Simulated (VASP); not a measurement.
# TaO2 (P4_2/mnm) in VASP: further runs, part 2 of 2

VASP 6.6.1.

### 3 Single point, PBEsol

The input, INCAR:

```
SYSTEM = TaO2
  PREC = Accurate
  ENCUT = 600
  EDIFF = 1E-6
  ISMEAR = 0
  SIGMA = 0.1
  LREAL = .False.
  LASPH = .True.
  NELM = 120
  ALGO = Normal
  ISIF = 2
  LWAVE = .False.
  LCHARG = .False.
  GGA = PS
  NBANDS = 32
  GGA_COMPAT = .False.
```

The input, KPOINTS:

```
regular mesh
0
Gamma
  8 8 12
  0 0 0
```

The input, POSCAR:

```
TaO2
1.0
    4.9508763151      0.0000000000      0.0000000000
    0.0000000000      4.9508763151      0.0000000000
    0.0000000000      0.0000000000      2.8508739376
Ta O
2 4
Direct
    0.0000000000      0.0000000000      0.5000000000
    0.5000000000      0.5000000000      0.0000000000
    0.7134344484      0.2865655516      0.5000000000
    0.2865655516      0.7134344484      0.5000000000
    0.2134344484      0.2134344484      0.0000000000
    0.7865655516      0.7865655516      0.0000000000
```

Potentials or basis: VASP PAW PBE potentials, release 64 (Ta_pv, O).

Started as:

```console
> cat potpaw_PBE.64/Ta_pv/POTCAR potpaw_PBE.64/O/POTCAR > POTCAR
> mpirun -np 1 vasp_std > vasp.out
```

OUTCAR:

```text
SYSTEM = TaO2
   PREC = Accurate
   ENCUT = 600
   EDIFF = 1E-6
   ISMEAR = 0
   LREAL = .False.
   LASPH = .True.
   NELM = 120
   ISIF = 2
   GGA = PS

 ion  position               nearest neighbor table
   1  0.000  0.000  0.500-   3 2.01   4 2.01   5 2.07   6 2.07   5 2.07   6 2.07
   2  0.500  0.500  0.000-   5 2.01   6 2.01   3 2.07   4 2.07   3 2.07   4 2.07
   3  0.713  0.287  0.500-   1 2.01   2 2.07   2 2.07
   4  0.287  0.713  0.500-   1 2.01   2 2.07   2 2.07
   5  0.213  0.213  0.000-   2 2.01   1 2.07   1 2.07
   6  0.787  0.787  0.000-   2 2.01   1 2.07   1 2.07

  LATTYP: Found a simple tetragonal cell.
 ALAT       =     4.9508763151
 C/A-ratio  =     0.5758321873

  Lattice vectors:

 A1 = (   4.9508763151,   0.0000000000,   0.0000000000)
 A2 = (   0.0000000000,   4.9508763151,   0.0000000000)
 A3 = (   0.0000000000,   0.0000000000,   2.8508739376)

Analysis of symmetry for initial positions (statically):
=====================================================================
 Subroutine PRICEL returns:
 Original cell was already a primitive cell.

 Routine SETGRP: Setting up the symmetry group for a
 simple tetragonal supercell.

 Subroutine GETGRP returns: Found 16 space group operations
 (whereof  8 operations were pure point group operations)
 out of a pool of 16 trial point group operations.

The static configuration has the point symmetry D_2h.
 The point group associated with its full space group is D_4h.

Analysis of symmetry for dynamics (positions and initial velocities):
=====================================================================
 Subroutine PRICEL returns:
 Original cell was already a primitive cell.

 Routine SETGRP: Setting up the symmetry group for a
 simple tetragonal supercell.

 Subroutine GETGRP returns: Found 16 space group operations
 (whereof  8 operations were pure point group operations)
 out of a pool of 16 trial point group operations.

The dynamic configuration has the point symmetry D_2h.
 The point group associated with its full space group is D_4h.

 Subroutine INISYM returns: Found 16 space group operations
 (whereof  8 operations are pure point group operations),
 and found     1 'primitive' translations

----------------------------------------------------------------------------------------

                                     Primitive cell

  volume of cell :      69.8783

  direct lattice vectors                    reciprocal lattice vectors
     4.950876315  0.000000000  0.000000000     0.201984444  0.000000000  0.000000000
     0.000000000  4.950876315  0.000000000     0.000000000  0.201984444  0.000000000
     0.000000000  0.000000000  2.850873938     0.000000000  0.000000000  0.350769631

  length of vectors
     4.950876315  4.950876315  2.850873938     0.201984444  0.201984444  0.350769631

  position of ions in fractional coordinates (direct lattice)
     0.000000000  0.000000000  0.500000000
     0.500000000  0.500000000  0.000000000
     0.713434448  0.286565552  0.500000000
[... 35 lines left out ...]
 ===========================================

 Found    105 irreducible k-points:

 Following reciprocal coordinates:
            Coordinates               Weight
  0.000000  0.000000  0.000000      1.000000
  0.125000  0.000000  0.000000      4.000000
  0.250000  0.000000  0.000000      4.000000
  0.375000  0.000000  0.000000      4.000000
  0.500000  0.000000  0.000000      2.000000
  0.125000  0.125000  0.000000      4.000000
[... 16 lines left out ...]
  0.375000  0.125000  0.083333     16.000000
  0.500000  0.125000  0.083333      8.000000
 [... further k-points ...]
   k-points           NKPTS =    105   k-points in BZ     NKDIM =    105   number of bands    NBANDS=     32
   number of dos      NEDOS =    301   number of ions     NIONS =      6
   total plane-waves  NPLWV =  38400
   dimension x,y,z NGX =    40 NGY =   40 NGZ =   24
   dimension x,y,z NGXF=    80 NGYF=   80 NGZF=   48
   ions per type =               2   4
   NGX,Y,Z   is equivalent  to a cutoff of  13.43, 13.43, 14.00 a.u.
   NGXF,Y,Z  is equivalent  to a cutoff of  26.86, 26.86, 27.99 a.u.
 SYSTEM =  TaO2
   PREC   = accura    normal or accurate (medium, high low for compatibility)
   ISTART =      0    job   : 0-new  1-cont  2-samecut
   ICHARG =      2    charge: 1-file 2-atom 10-const
   ISPIN  =      1    spin polarized calculation?
   LNONCOLLINEAR =      F non collinear calculations
   LSORBIT =      F    spin-orbit coupling
   LASPH  =      T    aspherical Exc in radial PAW
   ENCUT  =  600.0 eV  44.10 Ry    6.64 a.u.   9.89  9.89  5.69*2*pi/ulx,y,z
   NELM   =    120;   NELMIN=  2; NELMDL= -5     # of ELM steps
   EDIFF  = 0.1E-05   stopping-criterion for ELM
   LREAL  =      F    real-space projection
   EDIFFG = 0.1E-04   stopping-criterion for IOM
   NSW    =      0    number of steps for IOM
   IBRION =     -1    ionic relax: 0-MD 1-quasi-New 2-CG
   NFREE  =      0    steps in history (QN), initial steepest desc. (CG)
   ISIF   =      2    stress and relaxation
   ISYM   =      2    0-nonsym 1-usesym 2-fastsym
   POTIM  = 0.5000    time-step for ionic-motion
   TEBEG  =    0.0;   TEEND  =   0.0 temperature during run
   PSTRESS=    0.0 pullay stress
   NELECT =      46.0000    total number of electrons
   NUPDOWN=      -1.0000    fix difference up-down
   EMIN   =  10.00;   EMAX   =-10.00  energy-range for DOS
   EFERMI =   0.00;   METHOD = LEGACY
   ISMEAR =     0;   SIGMA  =   0.10  broadening in eV -4-tet -1-fermi 0-gaus
   EFERMI_NEDOS =   21; number of points for ismear=-14 and -15
   IALGO  =     38    algorithm
   IMIX   =      4    mixing-type and parameters
     AMIX     =   0.40;   BMIX     =  1.00
     AMIX_MAG =   1.60;   BMIX_MAG =  1.00
  volume/ion in A,a.u.               =      11.65        78.59
  Fermi-wavevector in a.u.,A,eV,Ry     =   1.424120  2.691197 27.594235  2.028119
  Thomas-Fermi vector in A             =   2.544645
   LORBIT       =      0    0 simple, 1 ext, 2 COOP (PROOUT), +10 PAW based schemes
   GGA     = PS    functional components
   LHFCALC =     F    Hartree Fock is set to
   AEXX    =    0.0000 exact exchange contribution
   IVDW    =     0    specifies the selected vdW correction
   LEPSILON=     F    determine dielectric tensor
   LRPA    =     F    only Hartree local field effects (RPA)
 non-spin polarized calculation
 Gauss-broadening in eV      SIGMA  =   0.10
  energy-cutoff  :      600.00
  volume of cell :       69.88
 maximum number of plane-waves:      2368
 NGX is ok and might be reduce to    40
   NGX = 19   NGY = 19   NGZ = 11

 number of electron      45.9999987 magnetization

 Free energy of the ion-electron system (eV)
  ---------------------------------------------------
  ext. energy  EPLUGINS =         0.00000000
  ---------------------------------------------------
  free energy    TOTEN  =       -61.77220681 eV

  energy without entropy =      -61.75588648  energy(sigma->0) =      -61.76404665

 E-fermi :   5.6026     XC(G=0): -11.7261

 val. band max:        5.5990203684   @ k =   0.5000   0.2500   0.4167
 cond. band min:       5.6113418525   @ k =   0.5000   0.1250   0.1667
 fundamental gap:      0.0123214842
 Fermi energy:         5.6025889272

 k-point     1 :       0.0000    0.0000    0.0000
  band No.  band energies     occupation
      1     -30.8425      2.00000
      2     -30.8425      2.00000
      3     -30.5316      2.00000
      4     -30.5316      2.00000
      5     -30.1613      2.00000
      6     -30.1309      2.00000
[... 829 lines left out ...]
     31      11.0502      0.00000
     32      11.0502      0.00000

 [... further k-points ...]

------------------------ aborting loop because EDIFF is reached ----------------------------------------

  FORCE on cell =-STRESS in cart. coord.  units (eV):
  Direction    XX          YY          ZZ          XY          YZ          ZX
  --------------------------------------------------------------------------------------
  -------------------------------------------------------------------------------------
  Total        0.2315171      0.2315171      0.3084506     -0.0000000      0.0000000      0.0000000
  in kB        5.3082508      5.3082508      7.0721918     -0.0000000      0.0000000      0.0000000
  external PRESSURE =       5.8962311 kB  Pullay stress =       0.0000000 kB

 VOLUME and BASIS-vectors are now :
 -----------------------------------------------------------------------------
  energy-cutoff  :      600.00
  volume of cell :       69.88
      direct lattice vectors                 reciprocal lattice vectors
     4.950876315  0.000000000  0.000000000     0.201984444  0.000000000  0.000000000
     0.000000000  4.950876315  0.000000000     0.000000000  0.201984444  0.000000000
     0.000000000  0.000000000  2.850873938     0.000000000  0.000000000  0.350769631

 POSITION                                       TOTAL-FORCE (eV/Angst)
 -----------------------------------------------------------------------------------
      0.00000      0.00000      1.42544         0.000000      0.000000      0.000000
      2.47544      2.47544      0.00000         0.000000      0.000000      0.000000
      3.53213      1.41875      1.42544        -0.001111      0.001111      0.000000
      1.41875      3.53213      1.42544         0.001111     -0.001111      0.000000
      1.05669      1.05669      0.00000        -0.001111     -0.001111     -0.000000
      3.89419      3.89419      0.00000         0.001111      0.001111      0.000000
 -----------------------------------------------------------------------------------
    total drift:                               -0.000000      0.000000      0.000000

  FREE ENERGIE OF THE ION-ELECTRON SYSTEM (eV)
  ---------------------------------------------------
  free  energy   TOTEN  =       -61.7722068143 eV

  energy  without entropy=      -61.7558864802  energy(sigma->0) =      -61.76404665
```

It took 3.9 min on 1 thread of Oxide Virtual Turin-like, shared host; peak memory 0.32 GiB.

Results:

```yaml
Free_energy: -61.7722 eV
Pressure: 0.6 GPa
Band_gap_on_the_k_mesh: zero (bands 23 and 24 overlap by 2.76 eV)
```

Caveat: the PAW data sets were made with another functional, which shifts forces and pressure a little; spin-orbit coupling is left out, which moves the levels of the heavy elements.

### 4 Relaxation of cell and atoms, PBEsol

This run uses another cell than the first one, of 11.97 Å³/atom.

The input, INCAR:

```
ALGO = Normal
EDIFF = 1E-7
EDIFFG = -0.005
ENCUT = 600
GGA = PS
GGA_COMPAT = F
IBRION = 2
ISIF = 3
ISMEAR = 0
LASPH = T
LCHARG = F
LREAL = F
LWAVE = F
NELM = 120
NELMIN = 4
NSW = 70
PREC = Accurate
SIGMA = 0.1
```

The input, KPOINTS:

```
k-points
0
Gamma
  8 8 12
```

The input, POSCAR:

```
TaO2
1.0
    4.9960081838      0.0000000000      0.0000000000
    0.0000000000      4.9960081838      0.0000000000
    0.0000000000      0.0000000000      2.8775717100
Ta O
2 4
Direct
    0.0000000000      0.0000000000      0.5000000000
    0.5000000000      0.5000000000      0.0000000000
    0.7138184339      0.2861815661      0.5000000000
    0.2861815661      0.7138184339      0.5000000000
    0.2138184339      0.2138184339      0.0000000000
    0.7861815661      0.7861815661      0.0000000000
```

Potentials or basis: VASP PAW PBE potentials, release 64 (Ta_pv, O).

Started as:

```console
> cat potpaw_PBE.64/Ta_pv/POTCAR potpaw_PBE.64/O/POTCAR > POTCAR
> mpirun -np 1 vasp_std > vasp.out
```

OUTCAR:

```text
EDIFF = 1E-7
   EDIFFG = -0.005
   ENCUT = 600
   GGA = PS
   IBRION = 2
   ISIF = 3
   ISMEAR = 0
   LASPH = T
   LREAL = F
   NELM = 120
   NELMIN = 4
   NSW = 70
   PREC = Accurate

 ion  position               nearest neighbor table
   1  0.000  0.000  0.500-   3 2.02   4 2.02   5 2.09   6 2.09   5 2.09   6 2.09
   2  0.500  0.500  0.000-   5 2.02   6 2.02   3 2.09   4 2.09   3 2.09   4 2.09
   3  0.714  0.286  0.500-   1 2.02   2 2.09   2 2.09
   4  0.286  0.714  0.500-   1 2.02   2 2.09   2 2.09
   5  0.214  0.214  0.000-   2 2.02   1 2.09   1 2.09
   6  0.786  0.786  0.000-   2 2.02   1 2.09   1 2.09

  LATTYP: Found a simple tetragonal cell.
 ALAT       =     4.9960081838
 C/A-ratio  =     0.5759741786

  Lattice vectors:

 A1 = (   4.9960081838,   0.0000000000,   0.0000000000)
[... 475 lines left out ...]
  free energy    TOTEN  =       -61.77738048 eV

  energy without entropy =      -61.76110446  energy(sigma->0) =      -61.76924247

 E-fermi :   5.5855     XC(G=0): -11.7144

 val. band max:        5.5810001772   @ k =   0.5000   0.2500   0.4167
 cond. band min:       5.5980335564   @ k =   0.5000   0.1250   0.1667
 fundamental gap:      0.0170333792
 Fermi energy:         5.5854603491

 k-point     1 :       0.0000    0.0000    0.0000
  band No.  band energies     occupation
      1     -30.8636      2.00000
      2     -30.8636      2.00000
      3     -30.5545      2.00000
      4     -30.5545      2.00000
      5     -30.1910      2.00000
      6     -30.1609      2.00000
[... 709 lines left out ...]
     26       7.5627      0.00000
     27       8.1307      0.00000

 [... further k-points ...]

------------------------ aborting loop because EDIFF is reached ----------------------------------------

  FORCE on cell =-STRESS in cart. coord.  units (eV):
  Direction    XX          YY          ZZ          XY          YZ          ZX
  --------------------------------------------------------------------------------------
  -------------------------------------------------------------------------------------
  Total       -0.0231420     -0.0231420     -0.0052985      0.0000000      0.0000000      0.0000000
  in kB       -0.5294350     -0.5294350     -0.1212170      0.0000000      0.0000000      0.0000000
  external PRESSURE =      -0.3933623 kB  Pullay stress =       0.0000000 kB
[... 21 lines left out ...]
  FREE ENERGIE OF THE ION-ELECTRON SYSTEM (eV)
  ---------------------------------------------------
  free  energy   TOTEN  =       -61.7773804820 eV

  energy  without entropy=      -61.7611044623  energy(sigma->0) =      -61.76924247

 reached required accuracy - stopping structural energy minimisation
```

OSZICAR:

```text
N       E                     dE             d eps       ncg     rms          rms(c)
DAV:   1     0.450069807256E+03    0.45007E+03   -0.28759E+04  5670   0.194E+03
DAV:   2    -0.422582737589E+02   -0.49233E+03   -0.48382E+03  7067   0.498E+02
DAV:   3    -0.702139772169E+02   -0.27956E+02   -0.27575E+02  6634   0.118E+02
[... 68 lines left out ...]
DAV:   2    -0.617773867942E+02    0.20879E-04   -0.54624E-05  6485   0.521E-02    0.200E-02
DAV:   3    -0.617773804500E+02    0.63442E-05   -0.10456E-05  6548   0.252E-02    0.445E-03
DAV:   4    -0.617773803279E+02    0.12205E-06   -0.11857E-06  7081   0.788E-03    0.357E-03
DAV:   5    -0.617773804658E+02   -0.13785E-06   -0.15036E-07  3198   0.279E-03    0.829E-04
DAV:   6    -0.617773804820E+02   -0.16243E-07   -0.67505E-08  3042   0.208E-03
   8 F= -.61777380E+02 E0= -.61769242E+02  d E =-.130198E-04
```

It took 17 min on 1 thread of Oxide Virtual Turin-like, shared host; peak memory 0.32 GiB.

Results:

```
Free energy                           : -61.7774 eV
Relaxed volume                        : 11.67 Å³/atom
Relaxed cell                          : a = 4.953 Å, b = 4.953 Å, c = 2.855 Å, α = 90.00°, β = 90.00°, γ = 90.00°
Space group after relaxing (to 0.1 Å) : P4_2/mnm (No. 136)
Energy gained by relaxing             : 6.6 meV/atom
Ionic steps                           : 8
Pressure after relaxing               : 0.0 GPa
Band gap on the k mesh                : zero (bands 23 and 24 overlap by 2.75 eV)
```

The path:
```
step  energy change (eV)  largest force (eV/Å)  pressure (GPa)  volume (Å³)
   1              0.0000                0.1116           -6.74        71.82
   2              0.1094                0.2017           15.00        66.72
   3             -0.0395                0.0216           -0.10        70.04
   4             -0.0395                0.0195            0.05        70.00
   5             -0.0396                0.0080            0.04        70.01
   6             -0.0396                0.0053            0.04        70.01
   7             -0.0396                0.0026           -0.09        70.05
   8             -0.0396                0.0007           -0.04        70.03
```

Final structure:
```
Ta O
1.0
     4.95296    0.00000    0.00000
     0.00000    4.95296    0.00000
     0.00000    0.00000    2.85476
Ta O
2 4
Direct
  0.00000 0.00000 0.50000
  0.50000 0.50000 0.00000
  0.71329 0.28671 0.50000
  0.28671 0.71329 0.50000
  0.21329 0.21329 0.00000
  0.78671 0.78671 0.00000
```

Caveat: the PAW data sets were made with another functional, which shifts forces and pressure a little; spin-orbit coupling is left out, which moves the levels of the heavy elements.
